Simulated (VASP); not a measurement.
# SbPd (P6_3/mmc) in VASP: vibrations by perturbation theory with PBEsol

Aim: the vibrations by perturbation theory of SbPd with PBEsol.

Everything below comes from runs of VASP 6.6.1. Logs are shortened: lines on timing, memory, paths and dates and some standing lists are left out, and cuts for length are marked.

**1. The cell of the first run**

The structure is hexagonal, space group P6_3/mmc (No. 194). The conventional cell has a = 4.050 Å, b = 4.050 Å, c = 5.512 Å, α = 90.00°, β = 90.00°, γ = 120.00°. Within 3.7 Å of Sb (site symmetry -6m2) lie 6 Pd at 2.71 Å and 6 Sb at 3.61 Å. Within 3.6 Å of Pd (site symmetry -3m) lie 6 Sb at 2.71 Å and 2 Pd at 2.76 Å.

**2. Vibrations by perturbation theory, PBEsol (19.57 Å³/atom)**

The input, INCAR:

```
SYSTEM = SbPd
PREC     = Accurate       ! precision mode
ENCUT    = 520            ! plane-wave cutoff, eV
EDIFF    = 1E-8           ! SCF threshold, eV
ISMEAR   = -1             ! smearing method
SIGMA    = 0.1            ! smearing width, eV
LREAL    = .False.        ! projectors in reciprocal space
LASPH    = .True.         ! aspherical terms in the spheres
NELM     = 80             ! most SCF steps
ALGO     = Normal         ! electronic algorithm
ISIF     = 2              ! what is computed and relaxed
LWAVE    = .False.        ! write WAVECAR
LCHARG   = .False.        ! write CHGCAR
GGA      = PS             ! functional
NBANDS   = 23             ! bands
IBRION   = 8              ! ionic algorithm
NSW      = 1              ! ionic steps
```

The input, KPOINTS:

```
Automatic mesh
0
Gamma
  10 10 6
  0 0 0
```

The input, POSCAR:

```
SbPd
1.0
    4.0495976484      0.0000000000      0.0000000000
   -2.0247988242      3.5070544386      0.0000000000
    0.0000000000      0.0000000000      5.5117772159
Sb Pd
2 2
Direct
    0.3333333333      0.6666666667      0.2500000000
    0.6666666667      0.3333333333      0.7500000000
    0.0000000000      0.0000000000      0.0000000000
    0.0000000000      0.0000000000      0.5000000000
```

Potentials or basis: VASP PAW PBE potentials, release 64 (Sb, Pd).

Command:

```
$ cat potpaw_PBE.64/Sb/POTCAR potpaw_PBE.64/Pd/POTCAR > POTCAR
$ mpirun -np 1 vasp_std > vasp.out
```

OUTCAR:

```text
SYSTEM = SbPd
   PREC = Accurate
   ENCUT = 520
   EDIFF = 1E-8
   ISMEAR = -1
   LREAL = .False.
   LASPH = .True.
   NELM = 80
   ISIF = 2
   GGA = PS
   IBRION = 8
   NSW = 1

 ion  position               nearest neighbor table
   1  0.333  0.667  0.250-   3 2.71   4 2.71   3 2.71   4 2.71   3 2.71   4 2.71   2 3.61   2 3.61
                             2 3.61   2 3.61   2 3.61   2 3.61
   2  0.667  0.333  0.750-   3 2.71   4 2.71   3 2.71   4 2.71   3 2.71   4 2.71   1 3.61   1 3.61
                             1 3.61   1 3.61   1 3.61   1 3.61
   3  0.000  0.000  0.000-   1 2.71   2 2.71   1 2.71   2 2.71   2 2.71   1 2.71   4 2.76   4 2.76

   4  0.000  0.000  0.500-   1 2.71   2 2.71   1 2.71   2 2.71   2 2.71   1 2.71   3 2.76   3 2.76

  LATTYP: Found a hexagonal cell.
 ALAT       =     4.0495976484
 C/A-ratio  =     1.3610678626

  Lattice vectors:

 A1 = (   4.0495976484,   0.0000000000,   0.0000000000)
 A2 = (  -2.0247988242,   3.5070544386,   0.0000000000)
 A3 = (   0.0000000000,   0.0000000000,   5.5117772159)

Analysis of symmetry for initial positions (statically):
=====================================================================
 Subroutine PRICEL returns:
 Original cell was already a primitive cell.

 Routine SETGRP: Setting up the symmetry group for a
 hexagonal supercell.

 Subroutine GETGRP returns: Found 24 space group operations
 (whereof 12 operations were pure point group operations)
 out of a pool of 24 trial point group operations.

The static configuration has the point symmetry D_3d.
 The point group associated with its full space group is D_6h.

Analysis of symmetry for dynamics (positions and initial velocities):
=====================================================================
 Subroutine PRICEL returns:
 Original cell was already a primitive cell.

 Routine SETGRP: Setting up the symmetry group for a
 hexagonal supercell.

 Subroutine GETGRP returns: Found 24 space group operations
 (whereof 12 operations were pure point group operations)
 out of a pool of 24 trial point group operations.

The dynamic configuration has the point symmetry D_3d.
 The point group associated with its full space group is D_6h.

 Subroutine INISYM returns: Found 24 space group operations
 (whereof 12 operations are pure point group operations),
 and found     1 'primitive' translations

----------------------------------------------------------------------------------------

                                     Primitive cell

  volume of cell :      78.2791

  direct lattice vectors                    reciprocal lattice vectors
     4.049597648  0.000000000  0.000000000     0.246938113  0.142569786  0.000000000
    -2.024798824  3.507054439  0.000000000     0.000000000  0.285139572  0.000000000
     0.000000000  0.000000000  5.511777216     0.000000000  0.000000000  0.181429684

  length of vectors
     4.049597648  4.049597648  5.511777216     0.285139572  0.285139572  0.181429684

  position of ions in fractional coordinates (direct lattice)
     0.333333333  0.666666667  0.250000000
     0.666666667  0.333333333  0.750000000
     0.000000000  0.000000000  0.000000000
     0.000000000  0.000000000  0.500000000

  ion indices of the primitive-cell ions
   primitive index   ion index
                 1           1
                 2           2
                 3           3
                 4           4

----------------------------------------------------------------------------------------

 KPOINTS: Automatic mesh

Automatic generation of k-mesh.
 Grid dimensions read from file:
 generate k-points for:   10   10    6

 Generating k-lattice:

  Cartesian coordinates                     Fractional coordinates (reciprocal lattice)
     0.024693811  0.014256979  0.000000000     0.100000000 -0.000000000  0.000000000
     0.000000000  0.028513957  0.000000000     0.000000000  0.100000000  0.000000000
[... 84 lines left out ...]
   LHFCALC =     F    Hartree Fock is set to
   AEXX    =    0.0000 exact exchange contribution
   IVDW    =     0    specifies the selected vdW correction
   LEPSILON=     F    determine dielectric tensor
   LRPA    =     F    only Hartree local field effects (RPA)
 non-spin polarized calculation
  energy-cutoff  :      520.00
  volume of cell :       78.28
 maximum number of plane-waves:      2137
   NGX = 15   NGY = 15   NGZ = 21

--------------------------------------- Ionic step        1  -------------------------------------------

 number of electron      30.0000008 magnetization

 Free energy of the ion-electron system (eV)
  ---------------------------------------------------
  ext. energy  EPLUGINS =         0.00000000
  ---------------------------------------------------
  free energy    TOTEN  =       -22.90371711 eV

  energy without entropy =      -22.84587748  energy(sigma->0) =      -22.87479729

 E-fermi :   9.9080     XC(G=0): -11.6262

 val. band max:        9.8691684282   @ k =   0.2000   0.0000   0.3333
 cond. band min:       9.9401501335   @ k =   0.3000   0.0000   0.3333
 fundamental gap:      0.0709817053
 Fermi energy:         9.9080368160

 k-point     1 :       0.0000    0.0000    0.0000
  band No.  band energies     occupation
      1      -2.4909      2.00000
      2       1.0892      2.00000
      3       3.5214      2.00000
      4       4.4177      2.00000
      5       4.4177      2.00000
      6       4.8657      2.00000
[... 613 lines left out ...]
     22      18.3302      0.00000
     23      19.4439      0.00000

 [... further k-points ...]

------------------------ aborting loop because EDIFF is reached ----------------------------------------

  FORCE on cell =-STRESS in cart. coord.  units (eV):
  Direction    XX          YY          ZZ          XY          YZ          ZX
  --------------------------------------------------------------------------------------
  -------------------------------------------------------------------------------------
  Total        1.8743226      1.8743226      1.9024225     -0.0000000      0.0000000      0.0000000
  in kB       38.3626763     38.3626763     38.9378089     -0.0000000      0.0000000      0.0000000
  external PRESSURE =      38.5543872 kB  Pullay stress =       0.0000000 kB

 VOLUME and BASIS-vectors are now :
 -----------------------------------------------------------------------------
  energy-cutoff  :      520.00
  volume of cell :       78.28
      direct lattice vectors                 reciprocal lattice vectors
     4.049597648  0.000000000  0.000000000     0.246938113  0.142569786  0.000000000
    -2.024798824  3.507054439  0.000000000     0.000000000  0.285139572  0.000000000
     0.000000000  0.000000000  5.511777216     0.000000000  0.000000000  0.181429684

 POSITION                                       TOTAL-FORCE (eV/Angst)
 -----------------------------------------------------------------------------------
     -0.00000      2.33804      1.37794         0.000000      0.000000      0.000000
      2.02480      1.16902      4.13383        -0.000000     -0.000000      0.000000
      0.00000      0.00000      0.00000        -0.000000      0.000000      0.000000
      0.00000      0.00000      2.75589        -0.000000      0.000000      0.000000
 -----------------------------------------------------------------------------------
    total drift:                               -0.000000      0.000000      0.000000

  FREE ENERGIE OF THE ION-ELECTRON SYSTEM (eV)
  ---------------------------------------------------
  free  energy   TOTEN  =       -22.9037171143 eV

  energy  without entropy=      -22.8458774753  energy(sigma->0) =      -22.87479729

[... ionic steps 2 to 9 ...]

--------------------------------------- Ionic step       10  -------------------------------------------

------------------------ aborting loop because EDIFF is reached ----------------------------------------

[... ionic steps 11 to 11 ...]

--------------------------------------- Ionic step       12  -------------------------------------------

 Free energy of the ion-electron system (eV)
  ---------------------------------------------------
  ---------------------------------------------------
  free energy    TOTEN  =        -0.26642639 eV

  energy without entropy =       -0.26642640

------------------------ aborting loop because EDIFF is reached ----------------------------------------

 INTERNAL STRAIN TENSOR  FOR ION    3  DIRECTION 3   (eV/Angst):
 -----------------------------------------------------------------------------
    -0.00010  0.00000  0.00000
    -0.00000 -0.00010 -0.00000
    -0.00000  0.00000  0.00532

 INTERNAL STRAIN TENSOR FOR ION    4 for displacements in x,y,z  (eV/Angst):
          X           Y           Z          XY          YZ          ZX
  --------------------------------------------------------------------------------
  x     0.00000     0.00000     0.00000     0.00000     0.00000     0.00000
  y     0.00000     0.00000     0.00000     0.00000     0.00000     0.00000
  z     0.00000     0.00000     0.00000     0.00000     0.00000     0.00000

 SECOND DERIVATIVES (NOT SYMMETRIZED)
 ------------------------------------
               1X          1Y          1Z          2X          2Y          2Z          3X          3Y          3Z          4X          4Y          4Z
  1X    -7.379010    0.000000    0.000000    0.649847    0.000000    0.000000    3.364582    0.000000    0.000000    3.364582    0.000000    0.000000
  1Y     0.000000   -7.379010    0.000000    0.000000    0.649847    0.000000   -0.000000    3.364582    0.000000   -0.000000    3.364582    0.000000
  1Z     0.000000   -0.000000   -6.071723   -0.000000   -0.000000    2.148106   -0.000000    0.000000    1.961809    0.000000    0.000000    1.961809
  2X     0.649847    0.000000    0.000000   -7.379010    0.000000    0.000000    3.364582    0.000000    0.000000    3.364582    0.000000    0.000000
  2Y     0.000000    0.649847    0.000000    0.000000   -7.379010    0.000000   -0.000000    3.364582    0.000000   -0.000000    3.364582    0.000000
  2Z    -0.000000   -0.000000    2.148106    0.000000   -0.000000   -6.071723   -0.000000    0.000000    1.961809    0.000000    0.000000    1.961809
  3X     3.364250    0.000000    0.000000    3.364250    0.000000    0.000000   -5.075534    0.000000    0.000000   -1.652966    0.000000    0.000000
  3Y     0.000000    3.364250    0.000000    0.000000    3.364250    0.000000    0.000000   -5.075534    0.000000    0.000000   -1.652966    0.000000
  3Z     0.000000   -0.000000    1.957927    0.000000    0.000000    1.957927    0.000000    0.000000  -11.448615    0.000000   -0.000000    7.532762
  4X     3.364250    0.000000    0.000000    3.364250    0.000000    0.000000   -1.652966    0.000000    0.000000   -5.075534    0.000000    0.000000
  4Y     0.000000    3.364250    0.000000    0.000000    3.364250    0.000000    0.000000   -1.652966    0.000000    0.000000   -5.075534    0.000000
  4Z     0.000000    0.000000    1.957927   -0.000000    0.000000    1.957927    0.000000    0.000000    7.532762   -0.000000    0.000000  -11.448615

 Eigenvectors and eigenvalues of the dynamical matrix
 ----------------------------------------------------

   1 f  =    6.602417 THz    41.484210 2PiTHz  220.232927 cm-1    27.305391 meV
             X         Y         Z           dx          dy          dz
     -0.000000  2.338036  1.377944    -0.000000    0.000000    0.000000
      2.024799  1.169018  4.133833    -0.000000    0.000000    0.000000
      0.000000  0.000000  0.000000     0.000000   -0.000000    0.707107
      0.000000  0.000000  2.755889     0.000000   -0.000000   -0.707107
[... 71 lines left out ...]
  12 f/i=    0.002029 THz     0.012751 2PiTHz    0.067693 cm-1     0.008393 meV
             X         Y         Z           dx          dy          dz
     -0.000000  2.338036  1.377944    -0.000000   -0.000000   -0.516285
      2.024799  1.169018  4.133833    -0.000000   -0.000000   -0.516285
      0.000000  0.000000  0.000000    -0.000000   -0.000000   -0.483166
      0.000000  0.000000  2.755889    -0.000000   -0.000000   -0.483166

--------------------------------------------------------------------------------------------------------

 ELASTIC MODULI CONTR FROM IONIC RELAXATION (kBar)
 Direction    XX          YY          ZZ          XY          YZ          ZX
 --------------------------------------------------------------------------------
 XX        -342.0991    342.0991     -0.0000     -0.0000      0.0000      0.0000
 YY         342.0991   -342.0991      0.0000      0.0000     -0.0000      0.0000
 ZZ          -0.0000      0.0000     -0.0000      0.0000      0.0000      0.0000
 XY          -0.0000      0.0000      0.0000   -342.0991     -0.0000      0.0000
 YZ           0.0000     -0.0000      0.0000     -0.0000     -0.0000      0.0000
 ZX           0.0000      0.0000      0.0000      0.0000      0.0000      0.0000
 --------------------------------------------------------------------------------
```

Run time: 30 min. Hardware: 1 thread of Intel Xeon 8481C, shared host; peak memory 0.8 GiB.

Results:

```yaml
Highest_phonon_frequency_at_Γ: 220 cm⁻¹
```

Phonon frequencies in cm⁻¹ (negative: imaginary):
```
              q point                              frequencies
(0.000, 0.000, 0.000)  0 0 0 94 94 134 134 135 137 180 180 220
```

Caveat: the cell stands under pressure or tension, which shifts response properties; the PAW data sets were made with another functional, which shifts forces and pressure a little; spin-orbit coupling is left out, which moves the levels of the heavy elements.
